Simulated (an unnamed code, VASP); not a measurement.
# Cross-check of BaLiF3 (Pm-3m) between VASP and the unnamed code

Wanted: the spread between two codes on one cell, functional and k mesh. The cell is taken from a series of runs on this material, whose earlier steps may have relaxed, scaled, displaced or heated it; both programs get it as it stands.

Calculated with the unnamed code; plane waves, with VASP 6.6.1 beside it; HSE06.

## Step 1: Set-up

Symmetry: Pm-3m, No. 221, cubic system. The conventional cell has a = 3.959 Å, b = 3.959 Å, c = 3.959 Å, α = 90.00°, β = 90.00°, γ = 90.00°. Nearest to Ba lie 12 F at 2.80 Å. Li has 6 F at 1.98 Å nearest. F has 2 Li at 1.98 Å and 4 Ba at 2.80 Å nearest. Farther neighbours and most contacts between anions are not listed.

## Step 2: unnamed code: single point, HSE06

The unnamed code runs on its PAW soft_1 files.

With cell and atoms fixed, the geometry can't cause a difference; cores, projectors, grids and the points listed under the comparison can.

The input, input.yaml:

```yaml
crystal:
  lattice:
    - [3.9585336386, 0.0, 0.0]
    - [0.0, 3.9585336386, 0.0]
    - [0.0, 0.0, 3.9585336386]
  atoms:
    - { symbol: Ba, position: [0.0, 0.0, 0.0] }
    - { symbol: Li, position: [0.5, 0.5, 0.5] }
    - { symbol: F, position: [0.0, 0.5, 0.5] }
    - { symbol: F, position: [0.5, 0.5, 0.0] }
    - { symbol: F, position: [0.5, 0.0, 0.5] }
basis:
  ecutwfc: 420
  xc_grid: 2
hamiltonian:
  xc: hse06
  pseudopotentials: { kind: paw, paw: { folder: soft_1 } }
kpoints:
  mp_grid: { grid: [5, 5, 5] }
scf:
  occupations: { method: fermi_dirac, width: 0.01 }
  max_iter: 150
output:
  forces: true
  stress: true
checkpoint:
  write: "../hse06.run"
  compress: false
  write_wavefunctions: false
  write_every: 100000
```

Run with:

```bash
> dft run input.yaml --threads 4 --pin off --max-ram 15073MiB --backend cpu --events-out ev --progress --plain --runs-dir out
```

Numbers of over 12 decimals in the logs are rounded to 6 here.

The log of the run:

```text
Warning: output.stress: scf.convergence.dr2_threshold = 1e-7 eV (the SCF's general default) is looser than the 5e-10 eV advised for a printed stress (1e-10 eV for each atom of the cell: 5). What an SCF threshold leaves in a stress goes as its square root, and in the free energy as the threshold itself, and one threshold admits the most on a small cell: [figures from the program's tests cut] Set scf.convergence.dr2_threshold to 5e-10 eV or tighter. The threshold is an SCF's pass mark: one that does not reach it within its budget of iterations ends unconverged, or closes short of it on a stop that the run arms, and scf.convergence.dr2_threshold's page says what that costs each kind of run
Warning: output.stress: scf.exx.energy_threshold = 1e-6 eV is looser than the 5e-8 eV advised for a stress under a hybrid functional (1e-8 eV for each atom of the cell: 5). Every SCF of the exchange loop can meet its threshold on dr2 while the loop round them stops early: no threshold on dr2 bounds what that leaves in the stress. Set scf.exx.energy_threshold to 5e-8 eV or tighter. The threshold is the loop's pass mark: a loop that does not reach it within its budget of cycles ends unconverged, and scf.exx.energy_threshold's page has the law
Engine: dft, aarch64-unknown-linux-gnu
Pseudopotentials: kind: paw
Pseudopotential: Ba, paw, valence charge 10, recommended cutoff 420 eV (normal), soft_1/Ba.paw
Pseudopotential: Li, paw, valence charge 3, recommended cutoff 420 eV (normal), soft_1/Li.paw
Pseudopotential: F, paw, valence charge 7, recommended cutoff 420 eV (normal), soft_1/F.paw
Functional definition: HSE06
  parameter a = 0.25
  parameter omega = 0.11/bohr
  exchange = pbe_x - a*pbe_x_sr(omega) + a*exact_x_sr(omega)
  correlation = pbe_c
Crystal: 5 atoms, lattice volume = 62.030 Å³
Basis set: ecut = 420 eV, 1213 PW (Γ), exchange–correlation on 54×54×54 points (8 copies of the dense FFT grid, shifted against one another)
Bands: 22, of which v1, the nominal top of the filled ones, is band 17 counted from 1 (16 counted from 0)
Symmetry: 48 space group operations
Space group: Pm-3m (ITA 221), of the structure as read, at distance tolerance 4.0e-5 Å
k-points: 10 of 125
Non-local potential: Ba, projectors of the file, l = 0: 3, l = 1: 2, l = 2: 2, l = 3: 2
Non-local potential: Li, projectors of the file, l = 0: 3, l = 1: 2, l = 2: 1
Non-local potential: F, projectors of the file, l = 0: 2, l = 1: 2, l = 2: 1
PAW form: soft (Blöchl's): semilocal exchange-correlation on the pseudo side does not see the compensation charge
PAW frozen core: Ba, regenerated for the run's functional, and the local potential with it (the file was generated under x = pbe(κ = 0.804, μ = 0.219515), c = pbe(β = 0.066725))
PAW frozen core: F, regenerated for the run's functional, and the local potential with it (the file was generated under x = pbe(κ = 0.804, μ = 0.219515), c = pbe(β = 0.066725))
PAW one-centre angular grid: Ba, 194 points (default); XC on 64 Gauss nodes
PAW one-centre angular grid: Li, 110 points (default); XC on 160 Gauss nodes
PAW one-centre angular grid: F, 110 points (default); XC on 64 Gauss nodes
Initial density: superposition of atomic densities (chi_scale 0.1, normalization cell, long waves kept (reshape's long-wave potential 0.00 eV rms))
Initial wavefunctions: pseudopotential atomic-orbital guess
Functional: x = pbe(κ = 0.804, μ = 0.219515), c = pbe(β = 0.066725), warm-up for x = pbe(κ = 0.804, μ = 0.219515) + 0.25 (exact − pbe) at short range (hse, ω = 0.207870 Å⁻¹), c = pbe(β = 0.066725); HSE06 as pw.x's `hse` composes it (authors' and Libxc's form: `xc: wpbeh`)
SCF iter   1: F=—  HF=-8590.933612 eV  |F-HF|=—  |Δ(HF+E_count)|=         —  Δρ=1.23e-1  dr2=8.54e0  ethr=1.00e-1  ⟨swp⟩=6.8  Hψ=760  notcnv=0
preconditioner: auto → none  [insulator: Δε(μ)=3.736 eV  Ē_g=14.098 eV  σ=0.010 eV  W_gap=1.00  n_scr=18 (ndim 8)  ℏωp=25.8 eV  f_vac=0.000  D(μ)=0.00/eV (n_scr^D=0)]
iter 2 solved again at ethr=6.45e-4 eV; its pass at ethr=2.51e-2 eV (dr2=2.19e-1 eV) is discarded
SCF iter   2: F=—  HF=-8588.555935 eV  |F-HF|=—  |Δ(HF+E_count)|=    2.38e0  Δρ=2.34e-2  dr2=2.14e-1  ethr=6.45e-4  ⟨swp⟩=6.0  Hψ=1207  notcnv=0  defer=10
SCF iter   3: F=—  HF=-8588.552068 eV  |F-HF|=—  |Δ(HF+E_count)|=   3.87e-3  Δρ=8.59e-3  dr2=2.60e-2  ethr=6.29e-4  ⟨swp⟩=3.4  Hψ=523  notcnv=0  defer=3
SCF iter   4: F=-8588.573756 eV  HF=-8588.572465 eV  |F-HF|=1.29e-3  |Δ(HF+E_count)|=   2.04e-2  Δρ=1.68e-3  dr2=8.62e-4  ethr=7.64e-5  ⟨swp⟩=4.2  Hψ=608  notcnv=0  defer=8
SCF 1 stopped early in 4 iterations: F = -8588.573756 eV  dr2 = 8.62e-4
  greatest PAW one-centre occupation: 1.000 electrons in one spin orbital (limit 2), on the Li atom at site 1 (counted from 0), in its partial waves of l = 0
Initial density: handed on by an earlier stage of this run
Initial wavefunctions: those handed on with the density
Functional: x = pbe(κ = 0.804, μ = 0.219515) + 0.25 (exact − pbe) at short range (hse, ω = 0.207870 Å⁻¹), c = pbe(β = 0.066725); HSE06 as pw.x's `hse` composes it (authors' and Libxc's form: `xc: wpbeh`)
Exchange kernel: α = 0.2500, screened, ω = 0.2079 Å⁻¹, Wigner–Seitz truncation, v(0) = 1045.1451 eV·Å³, q-mesh 5×5×5, nearest image of the exchange supercell L = 19.79 Å, pair-density grid 20×20×20, without the augmentation charges, whose exchange is taken in its separable form by FFT convolution over the k-point mesh (sized by the pseudopotential files, 27×27×27 at the most), smooth part of the exact exchange by density-matrix convolution
Frozen-core exchange: fock
SCF iter   1: F=—  HF=-8593.144399 eV  |F-HF|=—  |Δ(HF+E_count)|=         —  Δρ=9.72e-3  dr2=7.27e-2  ethr=2.54e-5  ⟨swp⟩=6.6  Hψ=969  notcnv=0
preconditioner: auto → none  [insulator: Δε(μ)=9.029 eV  Ē_g=19.766 eV  σ=0.010 eV  W_gap=1.00  n_scr=18 (ndim 8)  ℏωp=26.7 eV  f_vac=0.000  D(μ)=0.00/eV (n_scr^D=0)]
SCF iter   2: F=—  HF=-8593.124647 eV  |F-HF|=—  |Δ(HF+E_count)|=   1.98e-2  Δρ=3.58e-3  dr2=7.56e-3  ethr=2.54e-5  ⟨swp⟩=4.3  Hψ=752  notcnv=0  defer=1
SCF iter   3: F=—  HF=-8593.133179 eV  |F-HF|=—  |Δ(HF+E_count)|=   8.53e-3  Δρ=7.64e-4  dr2=2.08e-4  ethr=1.92e-5  ⟨swp⟩=4.5  Hψ=666  notcnv=0  defer=5
SCF iter   4: F=—  HF=-8593.133248 eV  |F-HF|=—  |Δ(HF+E_count)|=   6.89e-5  Δρ=5.24e-4  dr2=1.05e-4  ethr=5.85e-7  ⟨swp⟩=3.7  Hψ=467  notcnv=0  defer=13
SCF iter   5: F=-8593.133218 eV  HF=-8593.133215 eV  |F-HF|=3.35e-6  |Δ(HF+E_count)|=   3.26e-5  Δρ=6.19e-5  dr2=3.38e-6  ethr=3.06e-7  ⟨swp⟩=3.3  Hψ=509  notcnv=0  defer=2
SCF 2 stopped early in 5 iterations: F = -8593.133218 eV  dr2 = 3.38e-6
hybrid outer 1: dexx = +1.010e-2 eV, tail = 2.55e-5 eV
Exchange kernel: α = 0.2500, screened, ω = 0.2079 Å⁻¹, Wigner–Seitz truncation, v(0) = 1045.1451 eV·Å³, q-mesh 5×5×5, nearest image of the exchange supercell L = 19.79 Å, pair-density grid 20×20×20, without the augmentation charges, whose exchange is taken in its separable form by FFT convolution over the k-point mesh (sized by the pseudopotential files, 27×27×27 at the most), smooth part of the exact exchange by density-matrix convolution
Frozen-core exchange: fock
SCF iter   1: F=—  HF=-8593.133443 eV  |F-HF|=—  |Δ(HF+E_count)|=         —  Δρ=1.25e-4  dr2=8.29e-6  ethr=3.75e-7  ⟨swp⟩=5.3  Hψ=644  notcnv=0
preconditioner: auto → none  [insulator: Δε(μ)=8.783 eV  Ē_g=19.607 eV  σ=0.010 eV  W_gap=1.00  n_scr=18 (ndim 8)  ℏωp=26.7 eV  f_vac=0.000  D(μ)=0.00/eV (n_scr^D=0)]
SCF iter   2: F=—  HF=-8593.133440 eV  |F-HF|=—  |Δ(HF+E_count)|=   2.60e-6  Δρ=3.36e-5  dr2=7.30e-7  ethr=2.39e-8  ⟨swp⟩=3.3  Hψ=505  notcnv=0
SCF iter   3: F=—  HF=-8593.133440 eV  |F-HF|=—  |Δ(HF+E_count)|=   6.37e-8  Δρ=1.92e-5  dr2=2.63e-7  ethr=1.61e-9  ⟨swp⟩=3.9  Hψ=542  notcnv=0
SCF iter   4: F=—  HF=-8593.133441 eV  |F-HF|=—  |Δ(HF+E_count)|=   6.65e-7  Δρ=2.91e-5  dr2=3.70e-7  ethr=5.42e-10  ⟨swp⟩=3.9  Hψ=566  notcnv=0
SCF iter   5: F=—  HF=-8593.133441 eV  |F-HF|=—  |Δ(HF+E_count)|=   9.96e-8  Δρ=1.26e-5  dr2=7.40e-8  ethr=5.42e-10  ⟨swp⟩=3.1  Hψ=482  notcnv=0
SCF iter   6: F=-8593.133441 eV  HF=-8593.133441 eV  |F-HF|=2.93e-9  |Δ(HF+E_count)|=   2.22e-8  Δρ=2.67e-6  dr2=3.34e-9  ethr=2.06e-10  ⟨swp⟩=3.0  Hψ=509  notcnv=0
SCF 3 converged in 6 iterations: F = -8593.133441 eV  dr2 = 3.34e-9
  Residual-converged pass: ⟨swp⟩=3.0  Hψ=483  notcnv=0  max |occ|·‖R‖ = 2.2e-6 eV (tolerance 2.4e-6 eV)  dr2=3.38e-9  dr2_onsite=1.76e-10  max |Δocc| = 0.0e0
hybrid outer 2: dexx = +7.928e-7 eV, tail = 1.91e-8 eV, Δε = 1.70e-3 eV (about 4.68e-5 eV left of the loop's levels)
hybrid SCF converged: 2 outer / 11 inner (+4 warm-up), last move |dexx| = 7.93e-7 eV, tail = 1.91e-8 eV
Stability not checked: this state was not tested for a lower state beside it, because the functional holds exact exchange (a hybrid, or Hartree-Fock), whose exchange loop this test does not read (fock_operator; see scf.lower_state_search)
Free energy (F): -8593.133441 eV
Frozen-core exchange: fock
Harris-Foulkes:  -8593.133441 eV  (|F-HF|=2.93e-9)
Internal energy: -8593.133441 eV  (E = F + TS)
E sigma→0 (E₀):  -8593.133441 eV
Fermi energy:    7.971057 eV
--- Per-component energies (eV) ---
  E_band       = -209.518162
  E_kinetic    = 779.641722
  E_local      = -1943.765788  (includes V_loc(G=0)·N_el)
  E_nonlocal   = 330.536431
  E_hartree    = 709.997918
  E_xc         = -354.093303
  E_vxc        = -351.885530  (∫ρ·V_xc dr)
  E_exx        = -111.106883  (= α·E_x^exact, valence–valence)
  E_paw        = -5817.038057  (= ΣΔE_a)
  E_vpaw       = -221.826578  (= ΣTr[D̂ρ^β])
  E_aug_tail   = 0.002386  (compensation charges beyond the density's cutoff)
  E_ewald      = -2187.069043
  E_core_change = -0.238824  (= ΣΔE_core)
  E_smearing   = -0.000000  (= −TS)
  E_closure    = 0.000001  (closes the sum)
  Σ components = -8593.133441   (vs F -8593.133441, Δ=0.00e0)
--- Forces (eV/Å), atoms counted from 1 ---
  atom   1  Ba    -0.00000000     0.00000000     0.00000000
  atom   2  Li     0.00000000    -0.00000000     0.00000000
  atom   3  F      0.00000000    -0.00000000     0.00000000
  atom   4  F      0.00000000    -0.00000000     0.00000000
  atom   5  F      0.00000000    -0.00000000     0.00000000
  max |Σ_I F_I| component: 1.23e-28 eV/Å
--- Stress (GPa, compression-positive) ---
        2.297458       0.000000       0.000000
       -0.000000       2.297458       0.000000
        0.000000       0.000000       2.297458
  P = ⅓ Tr σ = 2.2975 GPa (22.975 kbar)
--- Band table (eV; the first three rows and the last of 10) ---
  k-point 0: bands = [... 13 lower, 2.6350, 3.5775, 3.5775, 3.5775, 12.3574, 12.3574]
  k-point 1: bands = [... 13 lower, 2.5773, 3.2185, 3.4450, 3.4450, 12.8429, 13.0745]
  k-point 2: bands = [... 13 lower, 2.6841, 2.6841, 3.1403, 3.1403, 13.7067, 14.2999]
  k-point 9: bands = [... 13 lower, 3.0793, 3.3116, 3.3389, 3.3389, 14.3443, 14.3519]
  guard bands above this table: 3 of the run's 22 bands. The solve was not asked for them (output.publish_guard_bands: true or output.eigenvalues: true publishes all)
```

It took 12 s on 4 threads of Arm Neoverse V2, shared host; peak memory 1.5 GiB.

The run ends at a pressure of 2.30 GPa.

(Continued in part 2 of 2.)

[Lines on the potential files, build, host, timing and source positions are cut from VASP's logs without a mark.]

[Logs are printed without paths, hosts, clocks, repeated set-up lines and the standing remarks that a program may print on its own settings, such as how far it seeks lower states.]

[Hosts, paths, dates, database ids (printed as entryN), source tags and the programs' standing remarks are cut or masked in the printed files.]

[VASP runs that did not converge can be left out without a line of their own.]
